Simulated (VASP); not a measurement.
The cell holds one Au (fcc) (100) slab, with vacuum along c, ions free to move until forces fall under 0.03 eV/Å, no reconstruction beyond this cell, dipole correction on.

Here is the system:

```
Au
1.0
    2.93824     0.00000     0.00000
    0.00000     2.93824     0.00000
    0.00000     0.00000    27.74274
Au
6
Direct
  0.00000   0.50000   0.31452
  0.50000   0.00000   0.38805
  0.00000   0.50000   0.46265
  0.50000   0.00000   0.53735
  0.00000   0.50000   0.61195
  0.50000   0.00000   0.68548
```

Computed with PBE GGA, VASP's PBE PAW potentials (set 64) (plane waves; VASP 6.6.1). Run with 400 eV cut-off, 9×9×1 Γ-centred mesh, first-order Methfessel-Paxton smearing of 0.10 eV, potentials Au.

Slab and bulk use different k-meshes, so the surface energy is good to a few per cent at best. Unless said otherwise, spin-orbit coupling is left out, though it shifts the bands of the heavy elements here.

Q: Predict its surface energy, work function, band gap (on the k-mesh).

A: 
* **surface energy**: 0.83 J/m^2
* **work function**: 5.19 eV
* **band gap (on the k-mesh)**: none (metal, semimetal or under 0.01 eV)

Measured: work function 5.22 eV (computed value off by -0.03 eV), as given by Abhirup Patra et al., Proceedings of the National Academy of Sciences (2017), arXiv:1702.08515.

The cell is a thin slab with vacuum, built from Au (fcc): (100) face.
